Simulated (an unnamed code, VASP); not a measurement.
# Cross-check of Ti28NO55 (amorphous TiO2 at 3.05 g/cm^3) between VASP and the unnamed code

Aim: how closely do two programs agree when they are given the same cell, functional and k mesh? Of the first pair: The structure shown is the start of the unnamed-code relaxation below; VASP solves that cell, so the two are compared at the walk's first step.

Main program and level: unnamed code; plane waves, with VASP 6.6.1 beside it; PBE.

## (1) Starting point

The cell holds 84 atoms: 28 Ti, 55 O and 1 N. Cell: a = 10.675 Å, b = 10.675 Å, c = 10.675 Å, α = 90.0°, β = 90.0°, γ = 90.0°. It derives from TiO2 (amorphous TiO2 at 3.05 g/cm^3). As first built, before any earlier steps moved the atoms or strained the cell (in the runner's words): 84 atoms (28 Ti, 56 O) placed at random at 3.05 g/cm^3, melted at 5000 K for 10 ps at fixed volume with the Morse and Coulomb pair potential with partial charges (Pedone, Malavasi, Menziani, Cormack and Segre, J. Phys. Chem. B 110, 11780 (2006)). Quenched from 5000 K to 300 K at 50 K/ps and fixed volume, held 5 ps, then minimised at fixed cell. Nearest the centre at fractional (0.011, 0.026, 0.540): N84 at 0.00 Å, Ti7 at 1.89 Å, Ti4 at 2.04 Å, Ti10 at 2.05 Å, O82 at 2.63 Å, O42 at 2.71 Å, O63 at 2.74 Å, O35 at 2.78 Å.

## (2) the unnamed code: relaxation, PBE

The unnamed code runs on its default PAW (the set named soft_2) files.

The two programs are compared at the cell with which this relaxation starts, whose forces are those of its first step.

input.yaml reads:

```yaml
crystal:
  lattice:
    - [10.6745, 0.0, 0.0]
    - [0.0, 10.6745, 0.0]
    - [0.0, 0.0, 10.6745]
  atoms:
    - { symbol: Ti, position: [0.20628, 0.86509, 0.90839] }
    - { symbol: Ti, position: [0.1502, 0.67078, 0.67202] }
    - { symbol: Ti, position: [0.04658, 0.00957, 0.17587] }
    - { symbol: Ti, position: [0.86825, 0.14924, 0.51078], spin: 0.6 }
    - { symbol: Ti, position: [0.61324, 0.51307, 0.86649] }
    - { symbol: Ti, position: [0.01482, 0.62126, 0.22704] }
    - { symbol: Ti, position: [0.14622, 0.0615, 0.649], spin: 0.6 }
    - { symbol: Ti, position: [0.04323, 0.32696, 0.82802] }
    - { symbol: Ti, position: [0.57939, 0.10779, 0.84512] }
    - { symbol: Ti, position: [0.99354, 0.84916, 0.46801], spin: 0.6 }
    - { symbol: Ti, position: [0.40598, 0.21093, 0.10213] }
    - { symbol: Ti, position: [0.64106, 0.40852, 0.5427] }
    - { symbol: Ti, position: [0.4707, 0.04514, 0.55227] }
    - { symbol: Ti, position: [0.84907, 0.73074, 0.94853] }
    - { symbol: Ti, position: [0.45267, 0.75402, 0.50165] }
    - { symbol: Ti, position: [0.62557, 0.45771, 0.19832] }
    - { symbol: Ti, position: [0.84986, 0.52866, 0.69249] }
    - { symbol: Ti, position: [0.30276, 0.46537, 0.96117] }
    - { symbol: Ti, position: [0.07739, 0.31283, 0.32126] }
    - { symbol: Ti, position: [0.76382, 0.91013, 0.69442] }
    - { symbol: Ti, position: [0.32032, 0.47691, 0.48091] }
    - { symbol: Ti, position: [0.34682, 0.65945, 0.20346] }
    - { symbol: Ti, position: [0.48864, 0.81441, 0.77854] }
    - { symbol: Ti, position: [0.66243, 0.2121, 0.33258] }
    - { symbol: Ti, position: [0.79083, 0.29136, 0.02769] }
    - { symbol: Ti, position: [0.74184, 0.91253, 0.16236] }
    - { symbol: Ti, position: [0.45204, 0.96971, 0.26097] }
    - { symbol: Ti, position: [0.76094, 0.67742, 0.39319] }
    - { symbol: O, position: [0.96142, 0.68482, 0.07273] }
    - { symbol: O, position: [0.66583, 0.44007, 0.72204] }
    - { symbol: O, position: [0.1754, 0.65952, 0.24281] }
    - { symbol: O, position: [0.01279, 0.45063, 0.24051] }
    - { symbol: O, position: [0.30338, 0.06651, 0.58103] }
    - { symbol: O, position: [0.62149, 0.94094, 0.82958] }
    - { symbol: O, position: [0.97904, 0.2702, 0.45477] }
    - { symbol: O, position: [0.74718, 0.8272, 0.30506] }
    - { symbol: O, position: [0.94581, 0.68897, 0.37821] }
    - { symbol: O, position: [0.55587, 0.8925, 0.61646] }
    - { symbol: O, position: [0.4156, 0.90409, 0.42329] }
    - { symbol: O, position: [0.4681, 0.42164, 0.54714] }
    - { symbol: O, position: [0.77601, 0.52961, 0.53008] }
    - { symbol: O, position: [0.04454, 0.91361, 0.31483] }
    - { symbol: O, position: [0.14825, 0.96092, 0.78281] }
    - { symbol: O, position: [0.23128, 0.36726, 0.38317] }
    - { symbol: O, position: [0.40923, 0.81543, 0.19201] }
    - { symbol: O, position: [0.86469, 0.84678, 0.82175] }
    - { symbol: O, position: [0.71712, 0.25464, 0.52129] }
    - { symbol: O, position: [0.34345, 0.08191, 0.20024] }
    - { symbol: O, position: [0.52748, 0.11495, 0.40078] }
    - { symbol: O, position: [0.22152, 0.52794, 0.60715] }
    - { symbol: O, position: [0.60047, 0.01106, 0.18162] }
    - { symbol: O, position: [0.83427, 0.82889, 0.55314] }
    - { symbol: O, position: [0.52841, 0.13993, 0.68443] }
    - { symbol: O, position: [0.37611, 0.87552, 0.88884] }
    - { symbol: O, position: [0.11332, 0.20416, 0.73267] }
    - { symbol: O, position: [0.4514, 0.14297, 0.95107] }
    - { symbol: O, position: [0.48782, 0.54577, 0.1932] }
    - { symbol: O, position: [0.9525, 0.29643, 0.97106] }
    - { symbol: O, position: [0.74314, 0.57446, 0.25957] }
    - { symbol: O, position: [0.77167, 0.26768, 0.19367] }
    - { symbol: O, position: [0.36287, 0.62938, 0.40197] }
    - { symbol: O, position: [0.08219, 0.17293, 0.2223] }
    - { symbol: "N", position: [0.01135, 0.02604, 0.5402], spin: 0.6 }
    - { symbol: O, position: [0.12942, 0.79828, 0.55413] }
    - { symbol: O, position: [0.98606, 0.62505, 0.67196] }
    - { symbol: O, position: [0.56728, 0.67608, 0.83437] }
    - { symbol: O, position: [0.92391, 0.38096, 0.7192] }
    - { symbol: O, position: [0.16485, 0.71473, 0.83708] }
    - { symbol: O, position: [0.37897, 0.73745, 0.65809] }
    - { symbol: O, position: [0.62866, 0.38654, 0.36269] }
    - { symbol: O, position: [0.80045, 0.59088, 0.8553] }
    - { symbol: O, position: [0.14147, 0.93259, 0.05326] }
    - { symbol: O, position: [0.16327, 0.44123, 0.8624] }
    - { symbol: O, position: [0.60285, 0.6872, 0.47015] }
    - { symbol: O, position: [0.71039, 0.19113, 0.91854] }
    - { symbol: O, position: [0.68753, 0.44003, 0.02216] }
    - { symbol: O, position: [0.53648, 0.27791, 0.18403] }
    - { symbol: O, position: [0.29438, 0.33794, 0.0736] }
    - { symbol: O, position: [0.30572, 0.61448, 0.04059] }
    - { symbol: O, position: [0.72229, 0.79091, 0.042] }
    - { symbol: O, position: [0.88424, 0.99859, 0.12025] }
    - { symbol: O, position: [0.45715, 0.4476, 0.8871] }
    - { symbol: O, position: [0.80354, 0.06521, 0.66563] }
    - { symbol: O, position: [0.79497, 0.09382, 0.37255] }
magnetization:
  spin_polarized: true
kpoints:
  mp_grid: { grid: [1, 1, 1] }
hamiltonian:
  xc: pbe
scf:
  occupations: { method: fermi_dirac, width: 0.025 }
  lower_state_search: "off"
output:
  forces: true
  eigenvalues: true
relax:
  f_tol: 0.05
  max_steps: 90
```

Started as:

```sh
$ dft run input.yaml --threads 4 --pin off --max-ram 8192MiB --backend cpu --events-out ev --progress --plain --runs-dir out
```

Numbers of over 12 decimals in the logs are rounded to 6 here.

What it wrote:

```text
Engine: dft, x86_64-unknown-linux-gnu
Pseudopotentials: kind: paw
Pseudopotential: Ti, paw, valence charge 12, recommended cutoff 420 eV (normal), Ti.paw
Pseudopotential: O, paw, valence charge 6, recommended cutoff 420 eV (normal), O.paw
Pseudopotential: N, paw, valence charge 5, recommended cutoff 420 eV (normal), N.paw
Functional definition: PBE
  parameter kappa = 0.804
  parameter beta = 0.066725
  exchange = pbe_x(kappa = kappa, mu = beta*pi^2/3)
  correlation = pbe_c(beta = beta)
Crystal: 84 atoms, lattice volume = 1216.305 Å³
Basis set: ecut = 420 eV, 23847 PW (Γ), exchange–correlation on 144×144×144 points (8 copies of the dense FFT grid, shifted against one another)
Bands: 421, of which v1, the nominal top of the filled ones, is band 336 counted from 1 (335 counted from 0)
Symmetry: 1 space group operations
Space group: P1 (ITA 1), of the structure as read, at distance tolerance 1.1e-4 Å
Magnetic group: BNS 1.1 (UNI 1), of the structure as read, at distance tolerance 1.1e-4 Å
k-points: 1
Non-local potential: Ti, projectors of the file, l = 0: 3, l = 1: 2, l = 2: 3, l = 3: 1
Non-local potential: O, projectors of the file, l = 0: 2, l = 1: 2, l = 2: 1
Non-local potential: N, projectors of the file, l = 0: 2, l = 1: 2, l = 2: 1
PAW form: soft (Blöchl's): semilocal exchange-correlation on the pseudo side does not see the compensation charge
PAW one-centre angular grid: Ti, 590 points (default); XC on 64 Gauss nodes
PAW one-centre angular grid: O, 110 points (default); XC on 64 Gauss nodes
PAW one-centre angular grid: N, 110 points (default); XC on 64 Gauss nodes
Initial density: superposition of atomic densities (chi_scale 0.1, normalization cell, long waves kept (reshape's long-wave potential 0.26 eV rms))
Starting moments: Σ|m| = 2.4 μB on 4 of 84 sites
Initial wavefunctions: pseudopotential atomic-orbital guess
Functional: x = pbe(κ = 0.804, μ = 0.219515), c = pbe(β = 0.066725)
SCF iter   1: F=—  HF=-101706.361191 eV  |F-HF|=—  |Δ(HF+E_count)|=         —  Δρ=3.55e-2 (↑2.94e-2 ↓3.55e-2)  dr2=7.82e1  dr2_m=7.36e-1  M=0.019 μB ∫|m|=0.714 μB  β_m=0.30  ethr=3.10e-3  ⟨swp⟩=4.5  Hψ=3051  notcnv=0  defer=88
preconditioner: auto → Resta (q_TF=auto, 2.471 Å⁻¹)  ε∞=6.5  [insulator: Δε(μ)=2.071 eV  Ē_g=9.556 eV  σ=0.025 eV  W_gap=0.51  n_scr=304 (ndim 8)  ℏωp=22.5 eV  f_vac=0.059  D(μ)=21.27/eV (n_scr^D=122)  ε∞_Penn≈6.5]
spin=Collinear: Resta preconditioning applied to the charge; magnetization (m = ρ↑ − ρ↓) channel mixes plain (no charge-response kernel on spin).
SCF iter   2: F=—  HF=-101695.842930 eV  |F-HF|=—  |Δ(HF+E_count)|=    1.05e1  Δρ=2.24e-2 (↑2.05e-2 ↓2.24e-2)  dr2=2.88e1  dr2_m=4.25e-1  M=0.956 μB ∫|m|=1.165 μB  β_m=0.30  ethr=3.10e-3  ⟨swp⟩=2.0  Hψ=1330  notcnv=0  defer=148
SCF iter   3: F=—  HF=-101690.771567 eV  |F-HF|=—  |Δ(HF+E_count)|=    5.07e0  Δρ=1.35e-2 (↑1.25e-2 ↓1.35e-2)  dr2=9.09e0  dr2_m=2.77e-1  M=0.999 μB ∫|m|=1.158 μB  β_m=0.30  ethr=3.10e-3  ⟨swp⟩=2.0  Hψ=1330  notcnv=0  defer=158
SCF iter   4: F=—  HF=-101689.373388 eV  |F-HF|=—  |Δ(HF+E_count)|=    1.40e0  Δρ=7.11e-3 (↑7.11e-3 ↓7.05e-3)  dr2=1.71e0  dr2_m=1.72e-1  M=1.000 μB ∫|m|=1.133 μB  β_m=0.30  ethr=1.35e-3  ⟨swp⟩=3.5  Hψ=1016  notcnv=0  defer=158
SCF iter   5: F=—  HF=-101689.440317 eV  |F-HF|=—  |Δ(HF+E_count)|=   6.69e-2  Δρ=5.06e-3 (↑5.06e-3 ↓4.57e-3)  dr2=5.64e-1  dr2_m=1.06e-1  M=1.000 μB ∫|m|=1.111 μB  β_m=0.30  ethr=2.55e-4  ⟨swp⟩=3.0  Hψ=1233  notcnv=0  defer=158
SCF iter   6: F=—  HF=-101689.674040 eV  |F-HF|=—  |Δ(HF+E_count)|=   2.34e-1  Δρ=2.99e-3 (↑2.99e-3 ↓2.70e-3)  dr2=1.09e-1  dr2_m=6.36e-2  M=1.000 μB ∫|m|=1.103 μB  β_m=0.30  ethr=8.41e-5  ⟨swp⟩=3.0  Hψ=1239  notcnv=0  defer=158
SCF iter   7: F=—  HF=-101689.786865 eV  |F-HF|=—  |Δ(HF+E_count)|=   1.13e-1  Δρ=2.12e-3 (↑2.12e-3 ↓2.05e-3)  dr2=3.98e-2  dr2_m=3.75e-2  M=1.000 μB ∫|m|=1.098 μB  β_m=0.30  ethr=1.62e-5  ⟨swp⟩=2.0  Hψ=1034  notcnv=0  defer=158
SCF iter   8: F=—  HF=-101689.848566 eV  |F-HF|=—  |Δ(HF+E_count)|=   6.17e-2  Δρ=1.45e-3 (↑1.45e-3 ↓1.45e-3)  dr2=6.58e-3  dr2_m=2.20e-2  M=1.000 μB ∫|m|=1.099 μB  β_m=0.30  ethr=5.94e-6  ⟨swp⟩=2.5  Hψ=1233  notcnv=0  defer=158
Mixer restart at iter 8: flushing history
spin-set hold released at iteration 8 (site moments contracting): the magnetisation degrees of freedom join the quasi-Newton model from the next iteration; the mixer history was flushed
SCF iter   9: F=—  HF=-101689.858670 eV  |F-HF|=—  |Δ(HF+E_count)|=   1.01e-2  Δρ=1.13e-3 (↑1.10e-3 ↓1.13e-3)  dr2=4.46e-3  dr2_m=1.32e-2  M=1.000 μB ∫|m|=1.105 μB  β_m=0.65  ethr=9.80e-7  ⟨swp⟩=2.0  Hψ=1101  notcnv=0  defer=158
SCF iter  10: F=—  HF=-101689.877110 eV  |F-HF|=—  |Δ(HF+E_count)|=   1.84e-2  Δρ=2.32e-4 (↑2.32e-4 ↓1.96e-4)  dr2=2.17e-3  dr2_m=1.19e-4  M=1.000 μB ∫|m|=1.159 μB  β_m=0.61  ethr=6.64e-7  ⟨swp⟩=3.0  Hψ=1556  notcnv=0  defer=158
[...]
--- Relaxed structure (6 steps of the walk, 5 accepted, 0 SCFs on fresh bases) ---
  F+E_penalty+E_count = -101690.04952756 eV   max|allowed force component| = 3.729e-2 eV/Å
  atoms:
    - { symbol: Ti, position: [0.208358, 0.863651, 0.911190] }
    - { symbol: Ti, position: [0.151469, 0.666390, 0.673739] }
    - { symbol: Ti, position: [0.050155, 0.00797381, 0.178942] }
    - { symbol: Ti, position: [0.866922, 0.152258, 0.506604] }
    - { symbol: Ti, position: [0.611978, 0.513840, 0.864915] }
    - { symbol: Ti, position: [0.014881, 0.620531, 0.225509] }
    - { symbol: Ti, position: [0.148350, 0.064509, 0.657037] }
    - { symbol: Ti, position: [0.042306, 0.331136, 0.829651] }
    - { symbol: Ti, position: [0.579017, 0.106740, 0.845460] }
    - { symbol: Ti, position: [0.995347, 0.845629, 0.471949] }
    - { symbol: Ti, position: [0.403721, 0.211667, 0.100875] }
    - { symbol: Ti, position: [0.640102, 0.408939, 0.540780] }
    - { symbol: Ti, position: [0.469865, 0.044143, 0.551873] }
    - { symbol: Ti, position: [0.848319, 0.730177, 0.949254] }
    - { symbol: Ti, position: [0.452633, 0.753543, 0.501727] }
    - { symbol: Ti, position: [0.624313, 0.458274, 0.196939] }
    - { symbol: Ti, position: [0.849229, 0.527691, 0.691734] }
    - { symbol: Ti, position: [0.301523, 0.468443, 0.960556] }
    - { symbol: Ti, position: [0.079686, 0.312892, 0.316670] }
    - { symbol: Ti, position: [0.767798, 0.908647, 0.695466] }
    - { symbol: Ti, position: [0.320379, 0.476294, 0.479241] }
    - { symbol: Ti, position: [0.346554, 0.660834, 0.203988] }
    - { symbol: Ti, position: [0.489504, 0.814725, 0.777188] }
    - { symbol: Ti, position: [0.658918, 0.212241, 0.330577] }
    - { symbol: Ti, position: [0.788928, 0.292951, 0.025913] }
    - { symbol: Ti, position: [0.742585, 0.912957, 0.165359] }
    - { symbol: Ti, position: [0.452163, 0.971146, 0.261366] }
    - { symbol: Ti, position: [0.760203, 0.675920, 0.393072] }
    - { symbol: O, position: [0.961797, 0.684018, 0.071170] }
    - { symbol: O, position: [0.664852, 0.441476, 0.720321] }
    - { symbol: O, position: [0.174783, 0.660946, 0.242741] }
    - { symbol: O, position: [0.013530, 0.449767, 0.236928] }
    - { symbol: O, position: [0.302410, 0.065877, 0.582590] }
    - { symbol: O, position: [0.624409, 0.940662, 0.827449] }
    - { symbol: O, position: [0.980963, 0.269455, 0.449404] }
    - { symbol: O, position: [0.744976, 0.827854, 0.308264] }
    - { symbol: O, position: [0.944345, 0.688503, 0.374271] }
    - { symbol: O, position: [0.555002, 0.892051, 0.615015] }
    - { symbol: O, position: [0.414739, 0.904010, 0.423441] }
    - { symbol: O, position: [0.467149, 0.420333, 0.545877] }
    - { symbol: O, position: [0.777528, 0.528562, 0.528383] }
    - { symbol: O, position: [0.050316, 0.919178, 0.324428] }
    - { symbol: O, position: [0.146462, 0.962083, 0.788854] }
    - { symbol: O, position: [0.232747, 0.367228, 0.379319] }
    - { symbol: O, position: [0.410204, 0.816183, 0.192640] }
    - { symbol: O, position: [0.867266, 0.846942, 0.823190] }
    - { symbol: O, position: [0.712823, 0.254446, 0.521449] }
    - { symbol: O, position: [0.342781, 0.081946, 0.199151] }
    - { symbol: O, position: [0.524285, 0.114897, 0.400022] }
    - { symbol: O, position: [0.222143, 0.523902, 0.606855] }
    - { symbol: O, position: [0.600986, 0.012318, 0.181963] }
    - { symbol: O, position: [0.833783, 0.822107, 0.556949] }
[...]
- { symbol: N, position: [0.00541622, 0.024715, 0.544764] }
[...]
- { symbol: O, position: [0.533865, 0.278066, 0.183494] }
    - { symbol: O, position: [0.292981, 0.339382, 0.071307] }
    - { symbol: O, position: [0.305759, 0.617241, 0.040551] }
    - { symbol: O, position: [0.723156, 0.792274, 0.043967] }
    - { symbol: O, position: [0.887978, 0.994883, 0.124684] }
    - { symbol: O, position: [0.454837, 0.450318, 0.884479] }
    - { symbol: O, position: [0.810981, 0.063735, 0.662419] }
    - { symbol: O, position: [0.791394, 0.096576, 0.368153] }
```

Wall time 5.7 min (4 threads of Intel Xeon at 2.50GHz (Skylake/Cascade Lake), shared host); peak memory 2.8 GiB.

(Continued in part 2 of 2.)

[Lines on the potential files, build, host, timing and source positions are cut from VASP's logs without a mark.]

[Logs are printed without paths, hosts, clocks, repeated set-up lines and the standing remarks that a program may print on its own settings, such as how far it seeks lower states.]

[Hosts, paths, dates, database ids (printed as entryN), source tags and the programs' standing remarks are cut or masked in the printed files.]

[VASP runs that did not converge can be left out without a line of their own.]
